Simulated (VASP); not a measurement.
# ZrPbO3: accuracy against cost in the PAW data sets and SCF threshold

How sensitive are energy and pressure of ZrPbO3 to the PAW data sets and SCF threshold? The series runs use LDA. The PAW data sets tried: minimal 64: Zr_sv Pb O; recommended 64: Zr_sv Pb_d O; recommended 54: Zr_sv Pb_d O; gw 64: Zr_sv_GW Pb_d_GW O_GW; hard 64: Zr_sv Pb_d O_h; soft 64: Zr_sv Pb_d O_s. The SCF threshold tried: EDIFF = 0.01; EDIFF = 0.001; EDIFF = 1E-04; EDIFF = 1E-05; EDIFF = 1E-06; EDIFF = 1E-08. The start is a computed cell from the Materials Project.

Calculated with VASP 6.6.1; LDA; plane waves and PAW (Zr_sv, Pb, O), in the first sound run; inputs show where later runs differ.

Report form: the programs' logs are mostly left out.

### 1. The structure

The structure is cubic, space group Pm-3m (No. 221). Conventional cell: a = 4.209 Å, b = 4.209 Å, c = 4.209 Å, α = 90.00°, β = 90.00°, γ = 90.00°. Nearest to Zr lie 6 O at 2.10 Å. Nearest to Pb lie 12 O at 2.98 Å. O has 2 Zr at 2.10 Å nearest. Farther neighbours and most contacts between anions are not listed.

Structure file:

```xyz
5
Lattice="4.2089 0.0000 0.0000 0.0000 4.2089 0.0000 0.0000 0.0000 4.2089" Properties=species:S:1:pos:R:3 pbc="T T T"
Zr    0.0000    0.0000    0.0000
Pb    2.1045    2.1045    2.1045
O     2.1045    0.0000    0.0000
O     0.0000    0.0000    2.1045
O     0.0000    2.1045    0.0000
```

### 2. PAW data sets: minimal 64: Zr sv Pb O

Data sets differ in which electrons are valence and how hard the partial waves are. LDA, the lowest rung, knows the local density alone.

INCAR

```
SYSTEM = ZrPbO3
PREC = Accurate
ENCUT = 520
EDIFF = 1E-06
NELM = 100
ISMEAR = -1
SIGMA = 0.05
LREAL = .FALSE.
ALGO = Normal
GGA = CA
NBANDS = 23
LASPH = .TRUE.
LORBIT = 11
LWAVE = .FALSE.
LCHARG = .FALSE.
KPAR = 4
ISIF = 2
```

POSCAR

```
ZrPbO3
1.0
    4.2089330000      0.0000000000      0.0000000000
    0.0000000000      4.2089330000      0.0000000000
    0.0000000000      0.0000000000      4.2089330000
Zr Pb O
1 1 3
Direct
    0.0000000000      0.0000000000      0.0000000000
    0.5000000000      0.5000000000      0.5000000000
    0.5000000000      0.0000000000      0.0000000000
    0.0000000000      0.0000000000      0.5000000000
    0.0000000000      0.5000000000      0.0000000000
```

KPOINTS

```
Automatic mesh
0
Gamma
6 6 6
0 0 0
```

PAW data sets: Zr_sv, Pb and O (PBE family, release 64).

Started as:

```console
$ mpirun -np 4 vasp_std
```

Run time: 8.8 s. Hardware: 4 MPI ranks of AMD EPYC 7R43, shared host; peak memory 0.59 GiB; 32 s of CPU time.

The gap is read on the k-mesh alone, so it is an upper bound where the band edges lie off the mesh. Spin-orbit coupling is off here; with elements this heavy it splits and shifts levels by tenths of an eV or more. The PAW data sets were made with PBE, though LDA sets exist; this is a small mismatch. The data set Pb keeps the semicore shell frozen, which is cheaper and a little less accurate.

This step gave:

- SCF cycles: 14
- electrons: 34
- bands: 23
- irreducible k-points: 20
- symmetry operations: 48
- free energy (TOTEN): -43.20 eV
- Fermi energy: 4.855 eV
- pressure: -11.25 GPa
- metallic: no
- valence top at k: 0.5, 0.5, 0
- conduction bottom at k: 0.5, 0, 0
- least direct gap at k: 0.5, 0, 0
- gap on the k-mesh: 2.157 eV
- least direct gap on the k-mesh: 2.298 eV

The series starts at -8.6407 eV an atom and -11.25 GPa, after 14 cycles in 8.8 s.

### 3. PAW data sets: recommended 64: Zr sv Pb d O

This step: LDA; plane waves and PAW (Zr_sv, Pb_d, O) (VASP 6.6.1).

Edit INCAR of step 2 so:

```diff
@@ -10,3 +10,3 @@
 GGA = CA
-NBANDS = 23
+NBANDS = 28
 LASPH = .TRUE.
```

POSCAR is that of step 2.

KPOINTS is that of step 2.

Potentials, in the order of the species: Zr_sv, Pb_d and O (PBE family, release 64).

Started as:

```console
$ mpirun -np 4 vasp_std
```

Wall time 9.6 s (4 MPI ranks); peak memory 0.6 GiB; 36 s of CPU time.

With 44 valence electrons the pressure is -10.65 GPa, +0.59 GPa from the first of the series, after 13 cycles in 9.6 s.

### 4. PAW data sets: recommended 54: Zr sv Pb d O

INCAR is that of step 3.

POSCAR is that of step 3.

KPOINTS is that of step 3.

Potentials, in the order of the species: Zr_sv, Pb_d and O (PBE family, release 54).

Started as:

```console
$ mpirun -np 4 vasp_std
```

Elapsed: 9.6 s, on 4 MPI ranks; peak memory 0.61 GiB; 36 s of CPU time.

With 44 valence electrons the pressure is -10.65 GPa, +0.59 GPa from the first of the series, after 13 cycles in 9.6 s.

### 5. PAW data sets: GW 64: Zr sv GW Pb d GW O GW

This step: LDA; plane waves and PAW (Zr_sv_GW, Pb_d_GW, O_GW) (VASP 6.6.1).

Edit INCAR of step 4 so:

```diff
@@ -2,3 +2,3 @@
 PREC = Accurate
-ENCUT = 520
+ENCUT = 540
 EDIFF = 1E-06
@@ -10,3 +10,3 @@
 GGA = CA
-NBANDS = 28
+NBANDS = 29
 LASPH = .TRUE.
```

POSCAR is that of step 4.

KPOINTS is that of step 4.

Potentials, in the order of the species: Zr_sv_GW, Pb_d_GW and O_GW (PBE family, release 64).

Started as:

```console
$ mpirun -np 4 vasp_std
```

The job ended after 16 s (4 MPI ranks; peak memory 0.71 GiB).

With 46 valence electrons the pressure is -11.16 GPa, +0.09 GPa from the first of the series, after 14 cycles in 16 s.

### 6. PAW data sets: hard 64: Zr sv Pb d O h

This step: LDA; plane waves and PAW (Zr_sv, Pb_d, O_h) (VASP 6.6.1).

Edit INCAR of step 5 so:

```diff
@@ -2,3 +2,3 @@
 PREC = Accurate
-ENCUT = 540
+ENCUT = 1000
 EDIFF = 1E-06
@@ -10,3 +10,3 @@
 GGA = CA
-NBANDS = 29
+NBANDS = 28
 LASPH = .TRUE.
```

POSCAR is that of step 5.

KPOINTS is that of step 5.

The projector-augmented-wave data sets are Zr_sv, Pb_d and O_h (PBE family, release 64).

Started as:

```console
$ mpirun -np 4 vasp_std
```

It took 37 s on 4 MPI ranks; peak memory 1.2 GiB; 2.4 min of CPU time.

With 44 valence electrons the pressure is -10.50 GPa, +0.75 GPa from the first of the series, after 14 cycles in 37 s.

### 7. PAW data sets: soft 64: Zr sv Pb d O s

This step: LDA; plane waves and PAW (Zr_sv, Pb_d, O_s) (VASP 6.6.1).

Edit INCAR of step 6 so:

```diff
@@ -2,3 +2,3 @@
 PREC = Accurate
-ENCUT = 1000
+ENCUT = 400
 EDIFF = 1E-06
```

POSCAR is that of step 6.

KPOINTS is that of step 6.

Potentials, in the order of the species: Zr_sv, Pb_d and O_s (PBE family, release 64).

Started as:

```console
$ mpirun -np 4 vasp_std
```

It took 7.8 s on 4 MPI ranks; peak memory 0.47 GiB; 29 s of CPU time.

With 44 valence electrons the pressure is -10.61 GPa, +0.64 GPa from the first of the series, after 13 cycles in 7.8 s.

### 8. The PAW data sets series as a table

This step: convergence of LDA results with the datasets; plane waves and PAW (VASP 6.6.1).

This step runs nothing: it gathers the runs above.

Results of the series, by row:

```
                             setting     status  pressure (GPa)  gap (eV)  SCF cycles  wall time (s)
      minimal 64: Zr_sv Pb O, 520 eV  converged          -11.25     2.157          14            8.8
recommended 64: Zr_sv Pb_d O, 520 eV  converged          -10.65     2.167          13            9.6
recommended 54: Zr_sv Pb_d O, 520 eV  converged          -10.65     2.167          13            9.6
gw 64: Zr_sv_GW Pb_d_GW O_GW, 540 eV  converged          -11.16     2.174          14           15.6
    hard 64: Zr_sv Pb_d O_h, 1000 eV  converged           -10.5      2.17          14             37
     soft 64: Zr_sv Pb_d O_s, 400 eV  converged          -10.61     2.166          13            7.8
```

### 9. SCF threshold: EDIFF = 0.01

This step: LDA; plane waves and PAW (Zr_sv, Pb_d, O) (VASP 6.6.1).

EDIFF stops the electronic loop; forces need it tighter than energies do.

Edit INCAR of step 7 so:

```diff
@@ -2,4 +2,4 @@
 PREC = Accurate
-ENCUT = 400
-EDIFF = 1E-06
+ENCUT = 520
+EDIFF = 0.01
 NELM = 100
```

POSCAR is that of step 7.

KPOINTS is that of step 7.

PAW data sets: Zr_sv, Pb_d and O (PBE family, release 64).

Started as:

```console
$ mpirun -np 4 vasp_std
```

Wall time 7.4 s (4 MPI ranks); peak memory 0.6 GiB; 27 s of CPU time.

This step gave:

- SCF cycles: 9
- free energy (TOTEN): -43.14 eV
- Fermi energy: 5.878 eV
- pressure: -10.53 GPa
- least direct gap on the k-mesh: 2.306 eV

The series starts at -8.6280 eV an atom and -10.53 GPa, after 9 cycles in 7.4 s.

### 10. SCF threshold: EDIFF = 0.001

Edit INCAR of step 9 so:

```diff
@@ -3,3 +3,3 @@
 ENCUT = 520
-EDIFF = 0.01
+EDIFF = 0.001
 NELM = 100
```

POSCAR is that of step 9.

KPOINTS is that of step 9.

Started as:

```console
$ mpirun -np 4 vasp_std
```

Elapsed: 8 s, on 4 MPI ranks; peak memory 0.58 GiB.

Against the run before the energy moves by +0.02 meV an atom and the pressure by -0.81 GPa, after 10 cycles in 8 s.

### 11. SCF threshold: EDIFF = 1E-04

Edit INCAR of step 10 so:

```diff
@@ -3,3 +3,3 @@
 ENCUT = 520
-EDIFF = 0.001
+EDIFF = 1E-04
 NELM = 100
```

POSCAR is that of step 10.

KPOINTS is that of step 10.

Started as:

```console
$ mpirun -np 4 vasp_std
```

The job ended after 8.4 s (4 MPI ranks; peak memory 0.6 GiB; 31 s of CPU time).

Against the run before the energy moves by +0.02 meV an atom and the pressure by +0.87 GPa, after 11 cycles in 8.4 s.

### 12. SCF threshold: EDIFF = 1E-05

Edit INCAR of step 11 so:

```diff
@@ -3,3 +3,3 @@
 ENCUT = 520
-EDIFF = 1E-04
+EDIFF = 1E-05
 NELM = 100
```

POSCAR is that of step 11.

KPOINTS is that of step 11.

Started as:

```console
$ mpirun -np 4 vasp_std
```

Elapsed: 9.2 s, on 4 MPI ranks; peak memory 0.58 GiB; 34 s of CPU time.

Against the run before the energy stays within 0.01 meV an atom; the pressure moves by -0.17 GPa, after 12 cycles in 9.2 s.

### 13. SCF threshold: EDIFF = 1E-06

Edit INCAR of step 12 so:

```diff
@@ -3,3 +3,3 @@
 ENCUT = 520
-EDIFF = 1E-05
+EDIFF = 1E-06
 NELM = 100
```

POSCAR is that of step 12.

KPOINTS is that of step 12.

Started as:

```console
$ mpirun -np 4 vasp_std
```

It took 10 s on 4 MPI ranks; peak memory 0.6 GiB.

Against the run before the energy stays within 0.01 meV an atom; the pressure moves by -0.02 GPa, after 13 cycles in 10 s.

### 14. SCF threshold: EDIFF = 1E-08

Edit INCAR of step 13 so:

```diff
@@ -3,3 +3,3 @@
 ENCUT = 520
-EDIFF = 1E-06
+EDIFF = 1E-08
 NELM = 100
```

POSCAR is that of step 13.

KPOINTS is that of step 13.

Started as:

```console
$ mpirun -np 4 vasp_std
```

It took 11 s on 4 MPI ranks; peak memory 0.6 GiB; 42 s of CPU time.

Against the run before the energy stays within 0.01 meV an atom; the pressure moves by -0.01 GPa, after 15 cycles in 11 s.

### 15. The SCF threshold series as a table

This step: convergence of LDA results with the threshold; plane waves and PAW (VASP 6.6.1).

Derived from the runs above.

Differences are taken from the run with EDIFF = 1E-08. Results of the series, by row:

```
      setting     status  energy less the reference (meV/atom)  pressure (GPa)  gap (eV)  SCF cycles  wall time (s)
 EDIFF = 0.01  converged                              -0.03648          -10.53     2.166           9            7.4
EDIFF = 0.001  converged                              -0.01711          -11.34      2.17          10              8
EDIFF = 1E-04  converged                             -0.001598          -10.47     2.164          11            8.4
EDIFF = 1E-05  converged                               1.80e-4          -10.64     2.167          12            9.2
EDIFF = 1E-06  converged                              -1.60e-5          -10.65     2.167          13             10
EDIFF = 1E-08  converged                                     0          -10.66     2.167          15           11.2
```

### 16. Results

```yaml
spread_of_the_pressure_over_the_paw_data_sets: 0.747 GPa
scf_threshold_from_which_the_energy_stays_within_10_mev_atom_of_the_reference: EDIFF = 0.01
scf_threshold_from_which_the_energy_stays_within_1_mev_atom_of_the_reference: EDIFF = 0.01
scf_threshold_from_which_the_pressure_stays_within_0p2_gpa_of_the_reference: EDIFF = 1E-04
spread_of_the_pressure_over_the_scf_threshold: 0.868 GPa
spread_of_the_energy_over_the_scf_threshold: 0.0367 meV/atom
```

What this shows: The choice of data set moves the pressure between -11.25 GPa (minimal 64: Zr_sv Pb O) and -10.50 GPa (hard 64: Zr_sv Pb_d O_h); the cutoffs differ too (1000, 400, 520 and 540 eV). The gap moves by up to 0.02 eV. From EDIFF = 0.01 on, the energy stays within 1 meV an atom of the reference, at 66 % of its time. The pressure holds within 0.2 GPa from EDIFF = 1E-04 on. The loosest stop saves 6 of 15 cycles and costs -0.0 meV an atom, +0.13 GPa. Data sets differ in their zero of energy, so energies are not compared. Forces vanish by symmetry in this cell, so the series can't test them.

[Lines on the potential files, build, host, timing and source positions are cut from VASP's logs without a mark.]

[Logs are printed without paths, hosts, clocks, repeated set-up lines and the standing remarks that a program may print on its own settings, such as how far it seeks lower states.]

[Hosts, paths, dates, database ids (printed as entryN), source tags and the programs' standing remarks are cut or masked in the printed files.]

[A measured line is paired with the nearest computed mode of its activity, which favours agreement.]

[In band tables of VASP the shares of atoms and orbitals are scaled to a sum of 1 inside the atoms' spheres.]
